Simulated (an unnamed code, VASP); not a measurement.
# SrGeO3: VASP beside the unnamed code

One calculation is typed for both programs; each brings its own data sets. How far apart do they land? The cell is taken from a series of runs on this material, whose earlier steps may have relaxed, scaled, displaced or heated it; both programs get it as it stands.

Program: the unnamed code. Level of theory: plane waves, with VASP 6.6.1 beside it; PBEsol. Results are calculated unless marked as measured.

## Step 1: The structure

It takes space group Pm-3m (No. 221, cubic). The conventional cell has a = 3.804 Å, b = 3.804 Å, c = 3.804 Å, α = 90.00°, β = 90.00°, γ = 90.00°. Sr has 12 O at 2.69 Å nearest. Nearest to Ge lie 6 O at 1.90 Å. Nearest to O lie 2 Ge at 1.90 Å and 4 Sr at 2.69 Å. Farther neighbours and most contacts between anions are not listed.

## Step 2: unnamed code: single point, PBEsol

The unnamed code runs on its PAW soft_1 files.

A single point takes one fixed geometry, so differences don't come from the geometry; what else differs is listed under the comparison.

Contents of input.yaml:

```yaml
crystal:
  lattice:
    - [3.8040278381, 0.0, 0.0]
    - [0.0, 3.8040278381, 0.0]
    - [0.0, 0.0, 3.8040278381]
  atoms:
    - { symbol: Sr, position: [0.0, 0.0, 0.0] }
    - { symbol: Ge, position: [0.5, 0.5, 0.5] }
    - { symbol: O, position: [0.5, 0.5, 0.0] }
    - { symbol: O, position: [0.5, 0.0, 0.5] }
    - { symbol: O, position: [0.0, 0.5, 0.5] }
kpoints:
  mp_grid: { grid: [6, 6, 6] }
scf:
  occupations: { method: gaussian, width: 0.02 }
  n_extra_bands: 9
hamiltonian:
  xc: pbesol
  pseudopotentials: { kind: paw, paw: { folder: soft_1 }, xc_functional: pbe }
output:
  optics:
    e_range: [0, 10]
    de: 0.025
    sigma: 0.1
    nscf_kmesh: { grid: [8, 8, 8] }
    kdotp_interpolation: "on"
    bands: scf
```

Run with:

```bash
dft run input.yaml --threads 4 --pin off --max-ram 8192MiB --backend cpu --events-out ev --progress --plain --runs-dir out
```

Numbers of over 12 decimals in the logs are rounded to 6 here.

The log of the run:

```text
scf.n_extra_bands = 9 over 21 filled bands (N_el = 42.0): the run solves 30 bands
Engine: dft, x86_64-unknown-linux-gnu
Pseudopotentials: kind: paw
Pseudopotential: Sr, paw, valence charge 10, recommended cutoff 420 eV (normal), soft_1/Sr.paw
Pseudopotential: Ge, paw, valence charge 14, recommended cutoff 420 eV (normal), soft_1/Ge.paw
Pseudopotential: O, paw, valence charge 6, recommended cutoff 420 eV (normal), soft_1/O.paw
Functional definition: PBEsol
  exchange = pbesol_x
  correlation = pbesol_c
Crystal: 5 atoms, lattice volume = 55.047 Å³
Basis set: ecut = 420 eV, 1045 PW (Γ)
Bands: 30, of which v1, the nominal top of the filled ones, is band 21 counted from 1 (20 counted from 0)
Symmetry: 48 space group operations
Space group: Pm-3m (ITA 221), of the structure as read, at distance tolerance 3.8e-5 Å
k-points: 20 of 216
Non-local potential: Sr, projectors of the file, l = 0: 3, l = 1: 2, l = 2: 2
Non-local potential: Ge, projectors of the file, l = 0: 2, l = 1: 2, l = 2: 3, l = 3: 1
Non-local potential: O, projectors of the file, l = 0: 2, l = 1: 2, l = 2: 1
PAW form: soft (Blöchl's): semilocal exchange-correlation on the pseudo side does not see the compensation charge
PAW frozen core: Sr, regenerated for the run's functional, and the local potential with it (the file was generated under x = pbe(κ = 0.804, μ = 0.219515), c = pbe(β = 0.066725))
PAW frozen core: Ge, regenerated for the run's functional, and the local potential with it (the file was generated under x = pbe(κ = 0.804, μ = 0.219515), c = pbe(β = 0.066725))
PAW frozen core: O, regenerated for the run's functional, and the local potential with it (the file was generated under x = pbe(κ = 0.804, μ = 0.219515), c = pbe(β = 0.066725))
PAW one-centre angular grid: Sr, 110 points (default); XC on 64 Gauss nodes
PAW one-centre angular grid: Ge, 590 points (default); XC on 64 Gauss nodes
PAW one-centre angular grid: O, 110 points (default); XC on 64 Gauss nodes
Initial density: superposition of atomic densities (chi_scale 0.1, normalization cell, long waves kept (reshape's long-wave potential 0.00 eV rms))
Initial wavefunctions: pseudopotential atomic-orbital guess
Functional: x = pbesol(κ = 0.804, μ = 0.123457), c = pbesol(β = 0.046)
SCF iter   1: F=—  HF=-9433.255923 eV  |F-HF|=—  |Δ(HF+E_count)|=         —  Δρ=7.75e-2  dr2=2.83e0  ethr=3.10e-3  ⟨swp⟩=7.3  Hψ=3300  notcnv=0
preconditioner: auto → Resta (q_TF=auto, 2.608 Å⁻¹)  ε∞=3.4  [insulator: Δε(μ)=1.403 eV  Ē_g=20.527 eV  σ=0.020 eV  W_gap=1.00  n_scr=18 (ndim 8)  ℏωp=31.7 eV  f_vac=0.000  D(μ)=0.00/eV (n_scr^D=0)  ε∞_Penn≈3.4]
SCF iter   2: F=—  HF=-9432.541444 eV  |F-HF|=—  |Δ(HF+E_count)|=   7.14e-1  Δρ=4.26e-2  dr2=9.48e-1  ethr=3.10e-3  ⟨swp⟩=2.6  Hψ=921  notcnv=0  defer=50
SCF iter   3: F=—  HF=-9432.191764 eV  |F-HF|=—  |Δ(HF+E_count)|=   3.50e-1  Δρ=5.40e-3  dr2=1.07e-2  ethr=2.26e-3  ⟨swp⟩=3.2  Hψ=1193  notcnv=0  defer=51
SCF iter   4: F=—  HF=-9432.191581 eV  |F-HF|=—  |Δ(HF+E_count)|=   1.83e-4  Δρ=1.76e-3  dr2=1.16e-3  ethr=2.55e-5  ⟨swp⟩=3.2  Hψ=1330  notcnv=0  defer=51
SCF iter   5: F=—  HF=-9432.189786 eV  |F-HF|=—  |Δ(HF+E_count)|=   1.79e-3  Δρ=4.55e-4  dr2=6.33e-5  ethr=2.76e-6  ⟨swp⟩=2.0  Hψ=1074  notcnv=0  defer=51
SCF iter   6: F=—  HF=-9432.189816 eV  |F-HF|=—  |Δ(HF+E_count)|=   3.01e-5  Δρ=1.00e-4  dr2=3.05e-6  ethr=1.51e-7  ⟨swp⟩=2.0  Hψ=860  notcnv=0  defer=51
SCF iter   7: F=—  HF=-9432.189811 eV  |F-HF|=—  |Δ(HF+E_count)|=   5.23e-6  Δρ=2.15e-5  dr2=1.73e-7  ethr=7.27e-9  ⟨swp⟩=2.0  Hψ=897  notcnv=0  defer=51
SCF iter   8: F=—  HF=-9432.189811 eV  |F-HF|=—  |Δ(HF+E_count)|=   5.91e-8  Δρ=3.52e-6  dr2=4.87e-9  ethr=4.11e-10  ⟨swp⟩=2.0  Hψ=954  notcnv=0  defer=51
SCF iter   9: F=—  HF=-9432.189811 eV  |F-HF|=—  |Δ(HF+E_count)|=   1.36e-9  Δρ=4.73e-7  dr2=1.17e-10  ethr=1.16e-11  ⟨swp⟩=2.0  Hψ=949  notcnv=0  defer=51
SCF iter  10: F=-9432.189811 eV  HF=-9432.189811 eV  |F-HF|=3.64e-12  |Δ(HF+E_count)|=  5.28e-11  Δρ=1.31e-7  dr2=8.33e-12  ethr=1.00e-12  ⟨swp⟩=11.4  Hψ=2394  notcnv=0
SCF 1 converged in 10 iterations: F = -9432.189811 eV  dr2 = 8.33e-12
  greatest PAW one-centre occupation: 0.999 electrons in one spin orbital (limit 2), on the Ge atom at site 1 (counted from 0), in its partial waves of l = 2
NSCF: frozen V_eff on 35 k-points
SCF converged after 10 iterations
Free energy (F): -9432.189811 eV
Harris-Foulkes:  -9432.189811 eV  (|F-HF|=3.64e-12)
Internal energy: -9432.189811 eV  (E = F + TS)
E sigma→0 (E₀):  -9432.189811 eV
Fermi energy:    10.790678 eV
--- Per-component energies (eV) ---
  E_band       = -103.609818
  E_kinetic    = 838.450299
  E_local      = -3453.875307  (includes V_loc(G=0)·N_el)
  E_nonlocal   = 621.819110
  E_hartree    = 1435.044275
  E_xc         = -458.554938
  E_vxc        = -495.589028  (∫ρ·V_xc dr)
  E_paw        = -5095.155248  (= ΣΔE_a)
  E_vpaw       = -484.505759  (= ΣTr[D̂ρ^β])
  E_aug_tail   = 0.002391  (compensation charges beyond the density's cutoff)
  E_ewald      = -3321.078543
  E_core_change = 1.158149  (= ΣΔE_core)
  E_smearing   = -0.000000  (= −TS)
  E_closure    = -0.000000  (closes the sum)
  Σ components = -9432.189811   (vs F -9432.189811, Δ=0.00e0)
--- Band table (eV; the first three rows and the last of 20) ---
  k-point 0: bands = [... 17 lower, 9.3538, 9.9001, 9.9001, 9.9001, 10.9033, 16.1882, 16.1882, 17.8193, ... 5 higher]
  k-point 1: bands = [... 17 lower, 9.2050, 9.2050, 9.7686, 9.7686, 12.1225, 16.6778, 16.7212, 18.4578, ... 5 higher]
  k-point 2: bands = [... 17 lower, 8.9934, 8.9934, 9.4670, 9.4670, 14.1667, 17.7860, 17.8378, 18.8573, ... 5 higher]
  k-point 19: bands = [... 17 lower, 9.0358, 10.6762, 10.6762, 10.6762, 16.6931, 16.6931, 16.6931, 20.5308, ... 5 higher]
```

Elapsed: 19 s, on 4 threads of Intel Xeon at 2.50GHz (Skylake/Cascade Lake), shared host; peak memory 0.72 GiB.

The column dr2 measures how far the density is from self-consistency, as an energy; F and HF (Harris–Foulkes) agree once it is small.

## Step 3: VASP: single point, PBEsol

The same cell, functional, mesh and smearing now go to VASP, with its own data sets.

Lines of VASP's logs that name or quote its potential files are left out.

Contents of INCAR:

```
SYSTEM = SrGeO3
PREC = Accurate
ENCUT = 520
EDIFF = 1E-6
ISMEAR = 0
SIGMA = 0.02
LREAL = .FALSE.
LASPH = .TRUE.
NELM = 60
ALGO = Normal
ISIF = 2
LWAVE = .FALSE.
LCHARG = .TRUE.
GGA = PS
LELF = .TRUE.
LVHAR = .TRUE.
NBANDS = 29
```

Contents of POSCAR:

```
SrGeO3
1.0
    3.8040278381      0.0000000000      0.0000000000
    0.0000000000      3.8040278381      0.0000000000
    0.0000000000      0.0000000000      3.8040278381
Sr Ge O
1 1 3
Direct
    0.0000000000      0.0000000000      0.0000000000
    0.5000000000      0.5000000000      0.5000000000
    0.5000000000      0.5000000000      0.0000000000
    0.5000000000      0.0000000000      0.5000000000
    0.0000000000      0.5000000000      0.5000000000
```

Contents of KPOINTS:

```
Automatic mesh
0
G
  6 6 6
  0 0 0
```

The projector-augmented-wave data sets are Sr_sv, Ge_d and O (PBE family, release 64).

Run with:

```bash
mpirun -np 1 vasp_std > vasp.out
```

The log of the run:

```text
[banner, memory and clock lines left out]
POSCAR found type information on POSCAR SrGeO
 POSCAR found :  3 types and       5 ions
|                                                                             |
|                                                                             |
|     You enforced a specific xc type in the INCAR file but a different       |
|     [... a line on the potential file left out ...]
|     I HOPE YOU KNOW WHAT YOU ARE DOING!                                     |
|                                                                             |

 LDA part: xc-table for (Slater+PW92), standard interpolation
 POSCAR, INCAR and KPOINTS ok, starting setup
 FFT: planning ... GRIDC
 FFT: planning ... GRID_SOFT
 FFT: planning ... GRID
 WAVECAR not read
 entering main loop
N       E                     dE             d eps       ncg     rms          rms(c)
DAV:   1     0.369087142601E+03    0.36909E+03   -0.22068E+04  1562   0.309E+03
DAV:   2     0.104981384158E+02   -0.35859E+03   -0.33878E+03  1384   0.753E+02
DAV:   3    -0.356272199659E+02   -0.46125E+02   -0.45674E+02  1341   0.151E+02
DAV:   4    -0.377182127641E+02   -0.20910E+01   -0.20856E+01  1563   0.338E+01
DAV:   5    -0.377999263789E+02   -0.81714E-01   -0.81674E-01  1631   0.598E+00    0.201E+01
DAV:   6    -0.340602099974E+02    0.37397E+01   -0.13347E+01  1544   0.613E+01    0.157E+01
DAV:   7    -0.340027964623E+02    0.57414E-01   -0.91389E-01  1391   0.570E+00    0.911E+00
DAV:   8    -0.339537163468E+02    0.49080E-01   -0.20248E-01  1492   0.355E+00    0.693E-01
DAV:   9    -0.339477476627E+02    0.59687E-02   -0.31760E-02  1820   0.173E+00    0.253E-01
DAV:  10    -0.339480115675E+02   -0.26390E-03   -0.17151E-03  1497   0.331E-01    0.946E-02
DAV:  11    -0.339480476932E+02   -0.36126E-04   -0.12981E-04  1687   0.796E-02    0.445E-02
DAV:  12    -0.339480446532E+02    0.30400E-05   -0.43961E-05  1567   0.448E-02    0.997E-03
DAV:  13    -0.339480448506E+02   -0.19749E-06   -0.20486E-06  1332   0.931E-03
   1 F= -.33948045E+02 E0= -.33948045E+02  d E =-.183828E-11
```

Parts of OUTCAR (step 3):

```text
 ion  position               nearest neighbor table
   1  0.000  0.000  0.000-   3 2.69   4 2.69   5 2.69   4 2.69   5 2.69   3 2.69   5 2.69   5 2.69
                             3 2.69   4 2.69   4 2.69   3 2.69   2 3.29   2 3.29   2 3.29   2 3.29
   2  0.500  0.500  0.500-   3 1.90   4 1.90   5 1.90   3 1.90   4 1.90   5 1.90   1 3.29   1 3.29
                             1 3.29   1 3.29   1 3.29   1 3.29   1 3.29   1 3.29
   3  0.500  0.500  0.000-   2 1.90   2 1.90   1 2.69   1 2.69   1 2.69   1 2.69
   4  0.500  0.000  0.500-   2 1.90   2 1.90   1 2.69   1 2.69   1 2.69   1 2.69
   5  0.000  0.500  0.500-   2 1.90   2 1.90   1 2.69   1 2.69   1 2.69   1 2.69

----------------------------------------------------------------------------------------

  volume of cell :      55.0467

  direct lattice vectors                    reciprocal lattice vectors
     3.804027838  0.000000000  0.000000000     0.262879254  0.000000000  0.000000000
     0.000000000  3.804027838  0.000000000     0.000000000  0.262879254  0.000000000
     0.000000000  0.000000000  3.804027838     0.000000000  0.000000000  0.262879254

 Following reciprocal coordinates:
            Coordinates               Weight
  0.000000  0.000000  0.000000      1.000000
  0.166667  0.000000  0.000000      6.000000
  0.333333  0.000000  0.000000      6.000000
  0.500000  0.000000  0.000000      3.000000
  0.166667  0.166667  0.000000     12.000000
  0.333333  0.166667  0.000000     24.000000
  0.500000  0.166667  0.000000     12.000000
  0.333333  0.333333  0.000000     12.000000
  0.500000  0.333333  0.000000     12.000000
  0.500000  0.500000  0.000000      3.000000
  0.166667  0.166667  0.166667      8.000000
  0.333333  0.166667  0.166667     24.000000
  0.500000  0.166667  0.166667     12.000000
  0.333333  0.333333  0.166667     24.000000
[...]
25      13.6991      0.00000
     26      13.7399      0.00000
     27      13.7552      0.00000
     28      14.3831      0.00000
     29      16.2504      0.00000

 k-point    14 :       0.3333    0.3333    0.1667
  band No.  band energies     occupation
      1     -27.6824      2.00000
      2     -19.7295      2.00000
      3     -19.6750      2.00000
      4     -19.5019      2.00000
      5     -19.4982      2.00000
      6     -19.4979      2.00000
      7     -14.0525      2.00000
      8     -12.7809      2.00000
      9     -12.2052      2.00000
     10      -9.8157      2.00000
     11      -9.6363      2.00000
     12      -9.4906      2.00000
     13      -4.5108      2.00000
     14      -0.1983      2.00000
     15       0.8566      2.00000
     16       1.2493      2.00000
     17       1.8304      2.00000
     18       2.0579      2.00000
     19       3.3583      2.00000
     20       3.5625      2.00000
     21       4.0523      2.00000
     22       9.6311      0.00000
     23      12.3342      0.00000
     24      12.7362      0.00000
     25      13.0651      0.00000
     26      13.5676      0.00000
     27      13.9239      0.00000
     28      15.4064      0.00000
     29      15.5872      0.00000

 k-point    15 :       0.5000    0.3333    0.1667
  band No.  band energies     occupation
      1     -27.6741      2.00000
      2     -19.7251      2.00000
      3     -19.6524      2.00000
      4     -19.5038      2.00000
      5     -19.5000      2.00000
      6     -19.4981      2.00000
      7     -13.7390      2.00000
      8     -13.0888      2.00000
      9     -12.3084      2.00000
     10      -9.8494      2.00000
     11      -9.6034      2.00000
     12      -9.5644      2.00000
     13      -4.7599      2.00000
     14      -0.0589      2.00000
     15       0.6784      2.00000
     16       1.6241      2.00000
     17       1.7487      2.00000
     18       2.3469      2.00000
     19       3.2138      2.00000
     20       3.4440      2.00000
     21       4.1589      2.00000
     22      10.7011      0.00000
     23      12.4763      0.00000
     24      12.7991      0.00000
     25      13.1744      0.00000
     26      13.3738      0.00000
     27      14.1484      0.00000
     28      14.8883      0.00000
     29      15.6273      0.00000

 k-point    16 :       0.5000    0.5000    0.1667
  band No.  band energies     occupation
      1     -27.6663      2.00000
      2     -19.7177      2.00000
      3     -19.6320      2.00000
      4     -19.5054      2.00000
      5     -19.5002      2.00000
      6     -19.5002      2.00000
      7     -13.1337      2.00000
      8     -13.1337      2.00000
      9     -12.9850      2.00000
     10      -9.7751      2.00000
     11      -9.6522      2.00000
     12      -9.6522      2.00000
     13      -5.0703      2.00000
     14       0.1601      2.00000
     15       0.5141      2.00000
     16       1.7763      2.00000
     17       1.7763      2.00000
     18       2.8344      2.00000
     19       3.2404      2.00000
     20       3.2404      2.00000
     21       4.4352      2.00000
     22      11.8456      0.00000
     23      12.3367      0.00000
     24      12.3367      0.00000
     25      12.7003      0.00000
     26      13.3765      0.00000
     27      14.8082      0.00000
     28      14.8082      0.00000
     29      15.2560      0.00000

------------------------ aborting loop because EDIFF is reached ----------------------------------------

  FORCE on cell =-STRESS in cart. coord.  units (eV):
  Direction    XX          YY          ZZ          XY          YZ          ZX
  --------------------------------------------------------------------------------------
  augment   151.58155   151.58155   151.58155    -0.00000     0.00000     0.00000
  -------------------------------------------------------------------------------------
  Total        0.1662571      0.1662571      0.1662571     -0.0000000     -0.0000000     -0.0000000
  in kB        4.8390454      4.8390454      4.8390454     -0.0000000     -0.0000000     -0.0000000
  external PRESSURE =       4.8390454 kB  Pullay stress =       0.0000000 kB

 VOLUME and BASIS-vectors are now :
 -----------------------------------------------------------------------------
  energy-cutoff  :      520.00
  volume of cell :       55.05
      direct lattice vectors                 reciprocal lattice vectors
     3.804027838  0.000000000  0.000000000     0.262879254  0.000000000  0.000000000
     0.000000000  3.804027838  0.000000000     0.000000000  0.262879254  0.000000000
     0.000000000  0.000000000  3.804027838     0.000000000  0.000000000  0.262879254

 POSITION                                       TOTAL-FORCE (eV/Angst)
 -----------------------------------------------------------------------------------
      0.00000      0.00000      0.00000         0.000000      0.000000      0.000000
      1.90201      1.90201      1.90201         0.000000      0.000000      0.000000
      1.90201      1.90201      0.00000         0.000000      0.000000      0.000000
      1.90201      0.00000      1.90201         0.000000      0.000000      0.000000
      0.00000      1.90201      1.90201         0.000000      0.000000      0.000000
 -----------------------------------------------------------------------------------
    total drift:                                0.000000      0.000000      0.000000

  FREE ENERGIE OF THE ION-ELECTRON SYSTEM (eV)
  ---------------------------------------------------
  free  energy   TOTEN  =       -33.9480448506 eV

  energy  without entropy=      -33.9480448506  energy(sigma->0) =      -33.94804485

[... 4 further parts left out ...]
```

The run ends at a pressure of 0.48 GPa.

## Step 4: Comparison

Known differences besides the potentials themselves: the cutoff is 420 eV in the unnamed code and 520 eV in VASP; the unnamed code makes its cores anew for this functional, VASP keeps those of its PBE data sets. Total energies have different zeros and are not compared.

Compared:

```tsv
quantity	unnamed code	VASP	difference
gap on the k mesh (eV)	0.227	0.210	+0.018
```

A gap on the mesh is an upper bound, since the band edges may lie between its points.

## Step 5: Results

| Property | Result |
| --- | --- |
| difference in gap on the k mesh (single point, PBEsol) | 0.018 eV |

The difference in gap on the k mesh is 0.018 eV (single point, PBEsol), within the 0.08 eV picked in this series as the mark of a large difference. How closely two codes agree says nothing of how well the functional describes the real material.

[Lines on the potential files, build, host, timing and source positions are cut from VASP's logs without a mark.]

[Logs are printed without paths, hosts, clocks, repeated set-up lines and the standing remarks that a program may print on its own settings, such as how far it seeks lower states.]

[Hosts, paths, dates, database ids (printed as entryN), source tags and the programs' standing remarks are cut or masked in the printed files.]

[VASP runs that did not converge can be left out without a line of their own.]
